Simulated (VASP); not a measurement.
## CuI (Marshite): the band gap up a ladder of functionals

How does the gap of CuI (Marshite) depend on the functional? The levels: LDA, PBE, r2SCAN, TB-mBJ, BLYP, HSE06, PBE-EpsX, PBE0, HSE03, r2SCAN0, PBE + SOC, HSE06 + SOC and TB-mBJ + SOC. LASPH is on for some levels and off for others; the table marks which. The start is a cell from a database of measured crystal structures.

Calculated with VASP 6.6.1; LDA; plane waves and PAW (Cu, I), in the first sound run; inputs show where later runs differ.

The database entry behind the starting cell differs from later determinations by our own check (about 0.15 % long (mineral sample)), so it need not match the best structure at ambient conditions.

### Step 1. The structure

The structure is cubic, space group F-43m (No. 216). The conventional cell has a = 6.063 Å, b = 6.063 Å, c = 6.063 Å, α = 90.00°, β = 90.00°, γ = 90.00°. Nearest to Cu lie 4 I at 2.63 Å. Nearest to I lie 4 Cu at 2.63 Å. Farther neighbours and most contacts between anions are not listed.

Structure file:

```cif
data_structure
_symmetry_space_group_name_H-M 'P 1'
_symmetry_Int_Tables_number 1
_cell_length_a 4.2872
_cell_length_b 4.2872
_cell_length_c 4.2872
_cell_angle_alpha 60.000
_cell_angle_beta 60.000
_cell_angle_gamma 60.000
_cell_volume 55.72
loop_
_atom_site_label
_atom_site_type_symbol
_atom_site_fract_x
_atom_site_fract_y
_atom_site_fract_z
_atom_site_occupancy
Cu1 Cu 0.25000 0.25000 0.25000 1
I2 I 0.00000 0.00000 0.00000 1
```

### Step 2. Bands with LDA, k 4×4×4

Levels along the symmetry lines show where the bands peak and cross; KPOINTS_OPT computes them in the converged potential. LDA, the lowest rung, knows the local density alone.

Input file INCAR:

```
SYSTEM = CuI
PREC = Accurate
ENCUT = 400
EDIFF = 1E-06
NELM = 100
ISMEAR = 0
SIGMA = 0.02
LREAL = .FALSE.
ALGO = Normal
GGA = CA
NBANDS = 21
LORBIT = 11
LWAVE = .FALSE.
LCHARG = .FALSE.
KPAR = 4
```

Input file POSCAR:

```
CuI
1.0
    0.0000000000      3.0315000000      3.0315000000
    3.0315000000      0.0000000000      3.0315000000
    3.0315000000      3.0315000000      0.0000000000
Cu I
1 1
Direct
    0.2500000000      0.2500000000      0.2500000000
    0.0000000000      0.0000000000      0.0000000000
```

Input file KPOINTS:

```
Automatic mesh
0
Gamma
4 4 4
0 0 0
```

Input file KPOINTS_OPT:

```
Line mode
16
Line-mode
Reciprocal
  0.00000000   0.00000000   0.00000000 GAMMA
  0.50000000   0.00000000   0.50000000 X

  0.50000000   0.00000000   0.50000000 X
  0.50000000   0.25000000   0.75000000 W

  0.50000000   0.25000000   0.75000000 W
  0.37500000   0.37500000   0.75000000 K

  0.37500000   0.37500000   0.75000000 K
  0.00000000   0.00000000   0.00000000 GAMMA

  0.00000000   0.00000000   0.00000000 GAMMA
  0.50000000   0.50000000   0.50000000 L

  0.50000000   0.50000000   0.50000000 L
  0.62500000   0.25000000   0.62500000 U

  0.62500000   0.25000000   0.62500000 U
  0.50000000   0.25000000   0.75000000 W

  0.50000000   0.25000000   0.75000000 W
  0.50000000   0.50000000   0.50000000 L

  0.50000000   0.50000000   0.50000000 L
  0.37500000   0.37500000   0.75000000 K

  0.62500000   0.25000000   0.62500000 U
  0.50000000   0.00000000   0.50000000 X
```

The projector-augmented-wave data sets are Cu and I (PBE family, release 64).

Run with:

```console
$ mpirun -np 4 vasp_std
```

Numbers of over 12 decimals in the logs are rounded to 6 here.

Log:

```text
[banner, memory and clock lines left out]
running    4 mpi-ranks, on    1 nodes
 distrk:  each k-point on    1 cores,    4 groups
 distr:  one band on    1 cores,    1 groups

 POSCAR found type information on POSCAR CuI
 POSCAR found :  2 types and       2 ions
|                                                                             |
|               ----> ADVICE to this user running VASP <----                  |
|                                                                             |
|     You enforced a specific xc type in the INCAR file but a different       |
|     [... a line on the potential file left out ...]
|     I HOPE YOU KNOW WHAT YOU ARE DOING!                                     |
|                                                                             |

 LDA part: xc-table for (Slater(with rela. corr.)+CA(PZ))
 , standard interpolation
 POSCAR, INCAR and KPOINTS ok, starting setup
 FFT: planning ... GRIDC
 FFT: planning ... GRID_SOFT
 FFT: planning ... GRID
 WAVECAR not read
 entering main loop
       N       E                     dE             d eps       ncg     rms          rms(c)
DAV:   1     0.926000300290E+02    0.92600E+02   -0.59758E+03   336   0.737E+02
DAV:   2     0.346069012783E+00   -0.92254E+02   -0.81346E+02   356   0.184E+02
DAV:   3    -0.706128189539E+01   -0.74074E+01   -0.72639E+01   417   0.563E+01
DAV:   4    -0.724159124449E+01   -0.18031E+00   -0.18008E+00   406   0.778E+00
DAV:   5    -0.725024101547E+01   -0.86498E-02   -0.86489E-02   508   0.197E+00    0.561E+00
DAV:   6    -0.715055269959E+01    0.99688E-01   -0.31888E+00   396   0.413E+01    0.381E+00
DAV:   7    -0.691453885879E+01    0.23601E+00   -0.73950E-01   401   0.251E+01    0.144E+00
DAV:   8    -0.691276418239E+01    0.17747E-02   -0.44032E-02   536   0.328E+00    0.499E-01
DAV:   9    -0.690960259449E+01    0.31616E-02   -0.81800E-03   465   0.209E+00    0.217E-01
DAV:  10    -0.690962529713E+01   -0.22703E-04   -0.34063E-04   414   0.933E-02    0.170E-01
DAV:  11    -0.690948713941E+01    0.13816E-03   -0.34972E-04   465   0.530E-01    0.116E-02
DAV:  12    -0.690949381996E+01   -0.66805E-05   -0.54070E-05   502   0.552E-02    0.283E-02
DAV:  13    -0.690949272571E+01    0.10942E-05   -0.10126E-06   404   0.170E-02    0.829E-03
DAV:  14    -0.690949222392E+01    0.50180E-06   -0.93616E-07   258   0.249E-02
   1 F= -.69094922E+01 E0= -.69094922E+01  d E =-.241400E-27
 Start KPOINTS_OPT (optional k-point list driver)
k-point batch [1-8\160]
       N       E                     dE             ncg
DAV:   1     0.972624644937E+03    0.48691E+02      341
DAV:   2     0.172776330321E+03   -0.79985E+03      356
DAV:   3     0.107065241944E+03   -0.65711E+02      381
DAV:   4     0.105163455848E+03   -0.19018E+01      409
DAV:   5     0.105079680742E+03   -0.83775E-01      494
DAV:   6     0.105077522455E+03   -0.21583E-02      438
DAV:   7     0.105077488767E+03   -0.33688E-04      494
DAV:   8     0.105077488100E+03   -0.66725E-06      302
[...]
k-point batch [153-160\160]
       N       E                     dE             ncg
DAV:   1     0.824026698312E+03   -0.37076E+04      341
DAV:   2     0.948305381589E+02   -0.72920E+03      361
DAV:   3     0.301387879426E+02   -0.64692E+02      467
DAV:   4     0.287416520191E+02   -0.13971E+01      430
DAV:   5     0.286800206786E+02   -0.61631E-01      494
DAV:   6     0.286788429073E+02   -0.11778E-02      443
DAV:   7     0.286787962384E+02   -0.46669E-04      492
DAV:   8     0.286787960738E+02   -0.16454E-06      363
```

Run time: 8 s. Hardware: 4 MPI ranks of Intel Xeon 6975P-C (Granite Rapids), shared host; peak memory 0.56 GiB.

Lines that name or quote the potential files are left out of all logs, and their timing lines are given in words.

OUTCAR, selected parts (step 2):

```text
ion  position               nearest neighbor table
   1  0.250  0.250  0.250-   2 2.63   2 2.63   2 2.63   2 2.63
   2  0.000  0.000  0.000-   1 2.63   1 2.63   1 2.63   1 2.63

  LATTYP: Found a face centered cubic cell.
 ALAT       =     6.0630000000

 Subroutine GETGRP returns: Found 24 space group operations
 (whereof 24 operations were pure point group operations)

The static configuration has the point symmetry T_d .

 Found      8 irreducible k-points:

   k-points           NKPTS =      8   k-points in BZ     NKDIM =      8   number of bands    NBANDS=     21

   dimension x,y,z NGX =    28 NGY =   28 NGZ =   28
   dimension x,y,z NGXF=    56 NGYF=   56 NGZF=   56

   ENCUT  =  400.0 eV  29.40 Ry    5.42 a.u.   6.99  6.99  6.99*2*pi/ulx,y,z

   NELECT =      18.0000    total number of electrons

 k-points in reciprocal lattice and weights: Automatic mesh
   0.00000000  0.00000000  0.00000000       0.016
   0.25000000  0.00000000  0.00000000       0.125
   0.50000000  0.00000000  0.00000000       0.062
   0.25000000  0.25000000  0.00000000       0.094
   0.50000000  0.25000000  0.00000000       0.375
  -0.25000000  0.25000000  0.00000000       0.188
   0.50000000  0.50000000  0.00000000       0.047
  -0.25000000  0.50000000  0.25000000       0.094

 average (electrostatic) potential at core
       1 -65.5698       2 -92.2465

 E-fermi :   4.2421

 k-point     1 :       0.0000    0.0000    0.0000
  band No.  band energies     occupation
    ...
      5       2.1657      2.00000
      6       2.1657      2.00000
      7       4.0924      2.00000
      8       4.0924      2.00000
      9       4.0924      2.00000
     10       5.0702      0.00000
     11       8.9281      0.00000
     12       8.9281      0.00000
     13       8.9281      0.00000
     14      12.0551      0.00000
    ...

 k-point     2 :       0.2500    0.0000    0.0000
  band No.  band energies     occupation
    ...
      5       2.1562      2.00000
      6       2.1562      2.00000
      7       2.7551      2.00000
      8       3.7105      2.00000
      9       3.7105      2.00000
     10       6.2505      0.00000
     11       9.4636      0.00000
     12       9.4825      0.00000
     13       9.4825      0.00000
     14      12.8093      0.00000
    ...

 k-point     3 :       0.5000    0.0000    0.0000
  band No.  band energies     occupation
    ...
      5       2.1927      2.00000
      6       2.1927      2.00000
      7       2.2386      2.00000
      8       3.3645      2.00000
      9       3.3645      2.00000
     10       6.1365      0.00000
     11       9.4625      0.00000
     12       9.4625      0.00000
     13      11.3227      0.00000
     14      13.0384      0.00000
    ...

  Total       -1.4297517     -1.4297517     -1.4297517      0.0000000      0.0000000      0.0000000
  in kB      -41.1119878    -41.1119878    -41.1119878      0.0000000      0.0000000      0.0000000
  external PRESSURE =     -41.1119878 kB  Pullay stress =       0.0000000 kB

  energy-cutoff  :      400.00
  volume of cell :       55.72
      direct lattice vectors                 reciprocal lattice vectors
     0.000000000  3.031500000  3.031500000    -0.164934851  0.164934851  0.164934851
     3.031500000  0.000000000  3.031500000     0.164934851 -0.164934851  0.164934851
     3.031500000  3.031500000  0.000000000     0.164934851  0.164934851 -0.164934851

 POSITION                                       TOTAL-FORCE (eV/Angst)
 -----------------------------------------------------------------------------------
      1.51575      1.51575      1.51575        -0.000000     -0.000000     -0.000000
      0.00000      0.00000      0.00000         0.000000      0.000000      0.000000
 -----------------------------------------------------------------------------------
    total drift:                                0.000001      0.000001      0.000001

  FREE ENERGIE OF THE ION-ELECTRON SYSTEM (eV)
  ---------------------------------------------------
  free  energy   TOTEN  =        -6.9094922239 eV

  energy  without entropy=       -6.9094922239  energy(sigma->0) =       -6.90949222

 total charge
# of ion       s       p       d       tot
------------------------------------------
    1        0.336   0.269   9.339   9.944
    2        1.492   2.739   0.052   4.283
--------------------------------------------------
tot          1.828   3.009   9.391  14.227

[... 3 further parts left out ...]
```

Spin-orbit coupling is off here; with elements this heavy it splits and shifts levels by tenths of an eV or more. The PAW data sets were made with PBE, though LDA sets exist; this is a small mismatch. At this level the cell is under a tension of 4.1 GPa, so at these settings it is away from equilibrium.

This step gave:

```
SCF cycles                        : 14
electrons                         : 18
bands                             : 21
irreducible k-points              : 8
symmetry operations               : 24
free energy (TOTEN)               : -6.909 eV
Fermi energy                      : 4.242 eV
pressure                          : -4.111 GPa
metallic                          : no
least gap on mesh and path        : 0.9776 eV
least direct gap on mesh and path : 0.9777 eV
valence top at k                  : 0, 0, 0
conduction bottom at k            : 0, 0, 0
least direct gap at k             : 0, 0, 0
```

The electronic bands at the labelled points (eV, zero at the valence-band top; v1 is the highest filled band, c1 the lowest empty one):

| point | v4 | v3 | v2 | v1 | c1 | c2 | c3 | c4 |
| --- | --- | --- | --- | --- | --- | --- | --- | --- |
| Γ | -1.93 | 0.00 | 0.00 | 0.00 | 0.98 | 4.84 | 4.84 | 4.84 |
| 0.53 of the way | -1.88 | -1.22 | -0.99 | -0.99 | 3.11 | 3.27 | 6.89 | 6.95 |
| X | -1.87 | -1.84 | -1.55 | -1.55 | 2.59 | 2.82 | 9.03 | 9.69 |
| 0.53 of the way | -1.96 | -1.85 | -1.63 | -1.39 | 3.37 | 3.52 | 7.55 | 7.67 |
| W | -1.97 | -1.85 | -1.68 | -1.32 | 4.47 | 4.57 | 5.93 | 6.26 |
| 0.47 of the way | -1.92 | -1.81 | -1.65 | -1.31 | 3.65 | 4.58 | 6.53 | 6.89 |
| K | -1.90 | -1.78 | -1.58 | -1.29 | 3.00 | 4.56 | 7.42 | 7.81 |
| 0.53 of the way | -1.91 | -1.33 | -1.03 | -0.35 | 2.91 | 4.78 | 5.52 | 5.54 |
| Γ | -1.93 | 0.00 | 0.00 | 0.00 | 0.98 | 4.84 | 4.84 | 4.84 |
| 0.47 of the way | -1.94 | -1.26 | -0.34 | -0.34 | 2.14 | 5.21 | 5.36 | 5.36 |
| L | -1.90 | -1.85 | -0.73 | -0.73 | 2.04 | 5.37 | 5.37 | 7.23 |
| 0.47 of the way | -1.91 | -1.81 | -1.23 | -0.93 | 2.99 | 4.80 | 6.11 | 7.09 |
| U | -1.90 | -1.78 | -1.58 | -1.29 | 3.00 | 4.56 | 7.42 | 7.81 |
| 0.47 of the way | -1.92 | -1.81 | -1.64 | -1.31 | 3.51 | 4.58 | 6.68 | 7.01 |
| W | -1.97 | -1.85 | -1.68 | -1.32 | 4.47 | 4.57 | 5.93 | 6.26 |
| 0.47 of the way | -1.92 | -1.79 | -1.40 | -1.07 | 3.53 | 4.56 | 6.14 | 7.41 |
| L | -1.90 | -1.85 | -0.73 | -0.73 | 2.04 | 5.37 | 5.37 | 7.23 |
| 0.47 of the way | -1.91 | -1.81 | -1.23 | -0.93 | 2.99 | 4.80 | 6.11 | 7.09 |
| K | -1.90 | -1.78 | -1.58 | -1.29 | 3.00 | 4.56 | 7.42 | 7.81 |
| jump to U | -1.90 | -1.78 | -1.58 | -1.29 | 3.00 | 4.56 | 7.42 | 7.81 |
| 0.53 of the way | -1.88 | -1.86 | -1.55 | -1.49 | 2.75 | 3.24 | 8.37 | 9.00 |
| X | -1.87 | -1.84 | -1.55 | -1.55 | 2.59 | 2.82 | 9.03 | 9.69 |

Of the projections kept (Cu, I), the largest for each band there; the rest of the weight can lie on other orbitals:

```csv
point,v4,v3,v2,v1,c1,c2,c3,c4
Γ,Cu 0.99,Cu 0.66,Cu 0.66,Cu 0.66,Cu 0.57,Cu 0.61,Cu 0.61,Cu 0.61
X,Cu 0.98,Cu 1.00,Cu 0.93,Cu 0.93,Cu 0.66,Cu 0.68,I 0.77,I 0.51
W,Cu 0.97,Cu 1.00,Cu 0.99,Cu 0.94,Cu 0.50,I 0.63,Cu 0.60,I 0.57
K,Cu 1.00,Cu 0.98,Cu 0.97,Cu 0.88,Cu 0.66,I 0.56,I 0.69,I 0.59
Γ,Cu 0.99,Cu 0.66,Cu 0.66,Cu 0.66,Cu 0.57,Cu 0.61,Cu 0.61,Cu 0.61
L,Cu 1.00,Cu 0.99,Cu 0.75,Cu 0.75,Cu 0.65,Cu 0.55,Cu 0.55,I 0.72
```

The gap is 0.98 eV, direct at Γ.

(Part 1 of 8 ends here.)

[Lines on the potential files, build, host, timing and source positions are cut from VASP's logs without a mark.]

[Logs are printed without paths, hosts, clocks, repeated set-up lines and the standing remarks that a program may print on its own settings, such as how far it seeks lower states.]

[Hosts, paths, dates, database ids (printed as entryN), source tags and the programs' standing remarks are cut or masked in the printed files.]

[A measured line is paired with the nearest computed mode of its activity, which favours agreement.]

[In band tables of VASP the shares of atoms and orbitals are scaled to a sum of 1 inside the atoms' spheres.]
